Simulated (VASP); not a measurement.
# YbAg (Pm-3m) in VASP: relaxation of the atoms with PBEsol

Aim: the relaxation of the atoms of YbAg with PBEsol.

Program: VASP 6.6.1. These are calculated values, not measurements. Logs are shortened: lines on timing, memory, paths and dates and some standing lists are left out, and cuts for length are marked.

### 1 The cell of the first run

It takes space group Pm-3m (No. 221, cubic). The conventional cell has a = 3.679 Å, b = 3.679 Å, c = 3.679 Å, α = 90.00°, β = 90.00°, γ = 90.00°. Yb (site symmetry m-3m) has 8 Ag at 3.19 Å and 6 Yb at 3.68 Å within 4.2 Å. Ag (site symmetry m-3m) has 8 Yb at 3.19 Å and 6 Ag at 3.68 Å within 4.2 Å.

### 2 Relaxation of the atoms, PBEsol

INCAR reads:

```
SYSTEM = YbAg
ALGO     = Normal         ! electronic algorithm
EDIFF    = 1E-7           ! SCF threshold, eV
EDIFFG   = -0.01          ! ionic threshold
ENCUT    = 520            ! plane-wave cutoff, eV
GGA      = PS             ! functional
GGA_COMPAT= .FALSE.      
IBRION   = 2              ! ionic algorithm
ISIF     = 2              ! what is computed and relaxed
ISMEAR   = -1             ! smearing method
LASPH    = .TRUE.         ! aspherical terms in the spheres
LCHARG   = .FALSE.        ! write CHGCAR
LMAXMIX  = 6              ! l up to which the mixer works
LREAL    = .FALSE.        ! projectors in reciprocal space
LWAVE    = .FALSE.        ! write WAVECAR
NELM     = 200            ! most SCF steps
NELMIN   = 4            
NSW      = 80             ! ionic steps
PREC     = Accurate       ! precision mode
SIGMA    = 0.1            ! smearing width, eV
```

KPOINTS reads:

```
k-points
0
G
  5 5 5
  0 0 0
```

POSCAR reads:

```
YbAg
1.0
    3.6787000000      0.0000000000      0.0000000000
    0.0000000000      3.6787000000      0.0000000000
    0.0000000000      0.0000000000      3.6787000000
Yb Ag
1 1
Direct
    0.5000000000      0.5000000000      0.5000000000
    0.0000000000      0.0000000000      0.0000000000
```

Potentials or basis: VASP PAW PBE potentials, release 64 (Yb, Ag).

Run with:

```bash
cat potpaw_PBE.64/Yb/POTCAR potpaw_PBE.64/Ag/POTCAR > POTCAR
mpirun -np 1 vasp_std > vasp.out
```

OUTCAR:

```text
SYSTEM = YbAg
   EDIFF = 1E-7
   EDIFFG = -0.01
   ENCUT = 520
   GGA = PS
   IBRION = 2
   ISIF = 2
   ISMEAR = -1
   LASPH = .TRUE.
   LREAL = .FALSE.
   NELM = 200
   NELMIN = 4
   NSW = 80
   PREC = Accurate

 ion  position               nearest neighbor table
   1  0.500  0.500  0.500-   2 3.19   2 3.19   2 3.19   2 3.19   2 3.19   2 3.19   2 3.19   2 3.19

   2  0.000  0.000  0.000-   1 3.19   1 3.19   1 3.19   1 3.19   1 3.19   1 3.19   1 3.19   1 3.19

  LATTYP: Found a simple cubic cell.
 ALAT       =     3.6787000000

  Lattice vectors:

 A1 = (   3.6787000000,   0.0000000000,   0.0000000000)
 A2 = (   0.0000000000,   3.6787000000,   0.0000000000)
 A3 = (   0.0000000000,   0.0000000000,   3.6787000000)

Analysis of symmetry for initial positions (statically):
=====================================================================
 Subroutine PRICEL returns:
 Original cell was already a primitive cell.

 Routine SETGRP: Setting up the symmetry group for a
 simple cubic supercell.

 Subroutine GETGRP returns: Found 48 space group operations
 (whereof 48 operations were pure point group operations)
 out of a pool of 48 trial point group operations.

The static configuration has the point symmetry O_h .

Analysis of symmetry for dynamics (positions and initial velocities):
=====================================================================
 Subroutine PRICEL returns:
 Original cell was already a primitive cell.

 Routine SETGRP: Setting up the symmetry group for a
 simple cubic supercell.

 Subroutine GETGRP returns: Found 48 space group operations
 (whereof 48 operations were pure point group operations)
 out of a pool of 48 trial point group operations.

The dynamic configuration has the point symmetry O_h .

 Subroutine INISYM returns: Found 48 space group operations
 (whereof 48 operations are pure point group operations),
 and found     1 'primitive' translations

----------------------------------------------------------------------------------------

                                     Primitive cell

  volume of cell :      49.7832

  direct lattice vectors                    reciprocal lattice vectors
     3.678700000  0.000000000  0.000000000     0.271835159  0.000000000  0.000000000
     0.000000000  3.678700000  0.000000000     0.000000000  0.271835159  0.000000000
     0.000000000  0.000000000  3.678700000     0.000000000  0.000000000  0.271835159

  length of vectors
     3.678700000  3.678700000  3.678700000     0.271835159  0.271835159  0.271835159

  position of ions in fractional coordinates (direct lattice)
     0.500000000  0.500000000  0.500000000
     0.000000000  0.000000000  0.000000000

  ion indices of the primitive-cell ions
   primitive index   ion index
                 1           1
                 2           2

----------------------------------------------------------------------------------------

 KPOINTS: k-points

Automatic generation of k-mesh.
 Grid dimensions read from file:
 generate k-points for:    5    5    5

 Generating k-lattice:

  Cartesian coordinates                     Fractional coordinates (reciprocal lattice)
     0.054367032  0.000000000  0.000000000     0.200000000  0.000000000  0.000000000
     0.000000000  0.054367032  0.000000000     0.000000000  0.200000000  0.000000000
     0.000000000  0.000000000  0.054367032     0.000000000  0.000000000  0.200000000

  Length of vectors
     0.054367032  0.054367032  0.054367032

  Shift w.r.t. Gamma in fractional coordinates (k-lattice)
     0.000000000  0.000000000  0.000000000

 Subroutine IBZKPT returns following result:
 ===========================================

 Found     10 irreducible k-points:

 Following reciprocal coordinates:
            Coordinates               Weight
  0.000000  0.000000  0.000000      1.000000
  0.200000  0.000000  0.000000      6.000000
  0.400000  0.000000  0.000000      6.000000
  0.200000  0.200000  0.000000     12.000000
  0.400000  0.200000  0.000000     24.000000
  0.400000  0.400000  0.000000     12.000000
  0.200000  0.200000  0.200000      8.000000
  0.400000  0.200000  0.200000     24.000000
  0.400000  0.400000  0.200000     24.000000
  0.400000  0.400000  0.400000      8.000000
   k-points           NKPTS =     10   k-points in BZ     NKDIM =     10   number of bands    NBANDS=     21
   number of dos      NEDOS =    301   number of ions     NIONS =      2
   total plane-waves  NPLWV =  21952
   dimension x,y,z NGX =    28 NGY =   28 NGZ =   28
   dimension x,y,z NGXF=    56 NGYF=   56 NGZF=   56
   ions per type =               1   1
   NGX,Y,Z   is equivalent  to a cutoff of  12.65, 12.65, 12.65 a.u.
   NGXF,Y,Z  is equivalent  to a cutoff of  25.31, 25.31, 25.31 a.u.
 SYSTEM =  YbAg
   PREC   = accura    normal or accurate (medium, high low for compatibility)
   ISTART =      0    job   : 0-new  1-cont  2-samecut
   ICHARG =      2    charge: 1-file 2-atom 10-const
   ISPIN  =      1    spin polarized calculation?
   LNONCOLLINEAR =      F non collinear calculations
   LSORBIT =      F    spin-orbit coupling
   LASPH  =      T    aspherical Exc in radial PAW
   ENCUT  =  520.0 eV  38.22 Ry    6.18 a.u.   6.84  6.84  6.84*2*pi/ulx,y,z
   NELM   =    200;   NELMIN=  4; NELMDL= -5     # of ELM steps
   EDIFF  = 0.1E-06   stopping-criterion for ELM
   LREAL  =      F    real-space projection
   EDIFFG = -.1E-01   stopping-criterion for IOM
   NSW    =     80    number of steps for IOM
   IBRION =      2    ionic relax: 0-MD 1-quasi-New 2-CG
   NFREE  =      1    steps in history (QN), initial steepest desc. (CG)
   ISIF   =      2    stress and relaxation
   ISYM   =      2    0-nonsym 1-usesym 2-fastsym
   POTIM  = 0.5000    time-step for ionic-motion
   TEBEG  =    0.0;   TEEND  =   0.0 temperature during run
   PSTRESS=    0.0 pullay stress
   NELECT =      35.0000    total number of electrons
   NUPDOWN=      -1.0000    fix difference up-down
   EMIN   =  10.00;   EMAX   =-10.00  energy-range for DOS
   EFERMI =   0.00;   METHOD = LEGACY
   ISMEAR =    -1;   SIGMA  =   0.10  broadening in eV -4-tet -1-fermi 0-gaus
   EFERMI_NEDOS =   21; number of points for ismear=-14 and -15
   IALGO  =     38    algorithm
   IMIX   =      4    mixing-type and parameters
     AMIX     =   0.40;   BMIX     =  1.00
     AMIX_MAG =   1.60;   BMIX_MAG =  1.00
  volume/ion in A,a.u.               =      24.89       167.98
  Fermi-wavevector in a.u.,A,eV,Ry     =   1.455693  2.750861 28.831320  2.119042
  Thomas-Fermi vector in A             =   2.572698
   LORBIT       =      0    0 simple, 1 ext, 2 COOP (PROOUT), +10 PAW based schemes
   GGA     = PS    functional components
   LHFCALC =     F    Hartree Fock is set to
   AEXX    =    0.0000 exact exchange contribution
   IVDW    =     0    specifies the selected vdW correction
   LEPSILON=     F    determine dielectric tensor
   LRPA    =     F    only Hartree local field effects (RPA)
 conjugate gradient relaxation of ions
 non-spin polarized calculation
  energy-cutoff  :      520.00
  volume of cell :       49.78
 maximum number of plane-waves:      1357
 NGX is ok and might be reduce to    28
   NGX = 13   NGY = 13   NGZ = 13

 number of electron      35.0000007 magnetization

 Free energy of the ion-electron system (eV)
  ---------------------------------------------------
  ext. energy  EPLUGINS =         0.00000000
  ---------------------------------------------------
  free energy    TOTEN  =        -7.86450154 eV

  energy without entropy =       -7.73548849  energy(sigma->0) =       -7.79999502

 E-fermi :   3.9189     XC(G=0): -10.8499

 val. band max:        3.8507474285   @ k =   0.4000   0.4000   0.4000
 cond. band min:       3.9681726222   @ k =   0.4000   0.4000   0.0000
 fundamental gap:      0.1174251937
 Fermi energy:         3.9189002914

 k-point     1 :       0.0000    0.0000    0.0000
  band No.  band energies     occupation
      1     -47.7730      2.00000
      2     -19.9929      2.00000
      3     -19.9929      2.00000
      4     -19.9929      2.00000
      5      -2.3521      2.00000
      6      -1.2050      2.00000
[... 13 lines left out ...]
     20       9.8235      0.00000
     21       9.8557      0.00000

 k-point     2 :       0.2000    0.0000    0.0000
  band No.  band energies     occupation
      1     -47.7708      2.00000
      2     -20.0653      2.00000
      3     -19.9876      2.00000
      4     -19.9876      2.00000
      5      -1.7756      2.00000
      6      -1.1396      2.00000
[... 13 lines left out ...]
     20       7.9415      0.00000
     21       7.9415      0.00000

 k-point     3 :       0.4000    0.0000    0.0000
  band No.  band energies     occupation
      1     -47.7673      2.00000
      2     -20.1799      2.00000
      3     -19.9789      2.00000
      4     -19.9789      2.00000
      5      -1.0291      2.00000
      6      -0.9199      2.00000
[... 13 lines left out ...]
     20       6.8510      0.00000
     21       6.8510      0.00000

 k-point     4 :       0.2000    0.2000    0.0000
  band No.  band energies     occupation
      1     -47.7687      2.00000
      2     -20.0619      2.00000
      3     -20.0543      2.00000
      4     -19.9817      2.00000
      5      -1.3598      2.00000
      6      -1.0309      2.00000
[... 13 lines left out ...]
     20       6.6857      0.00000
     21       7.7798      0.00000

 k-point     5 :       0.4000    0.2000    0.0000
  band No.  band energies     occupation
      1     -47.7653      2.00000
      2     -20.1698      2.00000
      3     -20.0463      2.00000
      4     -19.9723      2.00000
      5      -1.0376      2.00000
      6      -0.9724      2.00000
[... 13 lines left out ...]
     20       6.3052      0.00000
     21       7.3407      0.00000

 k-point     6 :       0.4000    0.4000    0.0000
  band No.  band energies     occupation
      1     -47.7619      2.00000
      2     -20.1548      2.00000
      3     -20.1520      2.00000
      4     -19.9617      2.00000
      5      -1.2659      2.00000
      6      -1.0526      2.00000
[... 13 lines left out ...]
     20       6.1972      0.00000
     21       8.2467      0.00000

 k-point     7 :       0.2000    0.2000    0.2000
  band No.  band energies     occupation
      1     -47.7666      2.00000
      2     -20.0563      2.00000
      3     -20.0485      2.00000
      4     -20.0485      2.00000
      5      -1.0434      2.00000
      6      -0.8635      2.00000
[... 13 lines left out ...]
     20       6.1903      0.00000
     21       7.6946      0.00000

 k-point     8 :       0.4000    0.2000    0.2000
  band No.  band energies     occupation
      1     -47.7632      2.00000
      2     -20.1609      2.00000
      3     -20.0403      2.00000
      4     -20.0390      2.00000
      5      -1.0206      2.00000
      6      -0.8123      2.00000
[... 13 lines left out ...]
     20       6.6086      0.00000
     21       7.2571      0.00000

 k-point     9 :       0.4000    0.4000    0.2000
  band No.  band energies     occupation
      1     -47.7598      2.00000
      2     -20.1474      2.00000
      3     -20.1454      2.00000
      4     -20.0288      2.00000
      5      -1.1424      2.00000
      6      -0.8316      2.00000
[... 13 lines left out ...]
     20       6.6446      0.00000
     21       8.0415      0.00000

 k-point    10 :       0.4000    0.4000    0.4000
  band No.  band energies     occupation
      1     -47.7565      2.00000
      2     -20.1356      2.00000
      3     -20.1349      2.00000
      4     -20.1349      2.00000
      5      -0.9974      2.00000
      6      -0.9006      2.00000
[... 13 lines left out ...]
     20       7.3798      0.00000
     21       8.5942      0.00000

------------------------ aborting loop because EDIFF is reached ----------------------------------------

  FORCE on cell =-STRESS in cart. coord.  units (eV):
  Direction    XX          YY          ZZ          XY          YZ          ZX
  --------------------------------------------------------------------------------------
  -------------------------------------------------------------------------------------
  Total       -1.2217866     -1.2217866     -1.2217866     -0.0000000      0.0000000     -0.0000000
  in kB      -39.3208439    -39.3208439    -39.3208439     -0.0000000      0.0000000     -0.0000000
  external PRESSURE =     -39.3208439 kB  Pullay stress =       0.0000000 kB

 VOLUME and BASIS-vectors are now :
 -----------------------------------------------------------------------------
  energy-cutoff  :      520.00
  volume of cell :       49.78
      direct lattice vectors                 reciprocal lattice vectors
     3.678700000  0.000000000  0.000000000     0.271835159  0.000000000  0.000000000
     0.000000000  3.678700000  0.000000000     0.000000000  0.271835159  0.000000000
     0.000000000  0.000000000  3.678700000     0.000000000  0.000000000  0.271835159

 POSITION                                       TOTAL-FORCE (eV/Angst)
 -----------------------------------------------------------------------------------
      1.83935      1.83935      1.83935         0.000000      0.000000      0.000000
      0.00000      0.00000      0.00000         0.000000      0.000000      0.000000
 -----------------------------------------------------------------------------------
    total drift:                                0.000000      0.000000      0.000000

  FREE ENERGIE OF THE ION-ELECTRON SYSTEM (eV)
  ---------------------------------------------------
  free  energy   TOTEN  =        -7.8645015410 eV

  energy  without entropy=       -7.7354884915  energy(sigma->0) =       -7.79999502

 reached required accuracy - stopping structural energy minimisation
```

Run time: 26 s. Hardware: 1 thread of Intel Xeon 8481C, shared host; peak memory 0.17 GiB.

Results:

- Free energy: -7.8645 eV
- Pressure after relaxing: -3.9 GPa
- Band gap on the k mesh: zero (an odd number of electrons rules out a gap without spin polarisation)

Final structure:
```
Yb Ag
1.0
     3.67870    0.00000    0.00000
     0.00000    3.67870    0.00000
     0.00000    0.00000    3.67870
Yb Ag
1 1
Direct
  0.50000 0.50000 0.50000
  0.00000 0.00000 0.00000
```

Levels at points of the mesh, in eV from the Fermi level:
| k point | band 14 | band 15 | band 16 | band 17 | band 18 | band 19 | band 20 | band 21 |
| --- | --- | --- | --- | --- | --- | --- | --- | --- |
| (0.00, 0.00, 0.00) | -0.47 | -0.47 | -0.47 | -0.44 | 1.75 | 1.75 | 5.90 | 5.94 |

Caveat: the relaxation stopped at its first step, so nothing moved; the PAW data sets were made with another functional, which shifts forces and pressure a little; spin-orbit coupling is left out, which moves the levels of the heavy elements. Spin polarisation is off, so any magnetic state and its effect on volume and gap are missing.

The gap in the log of VASP goes by the Fermi energy; the results here count the filled bands.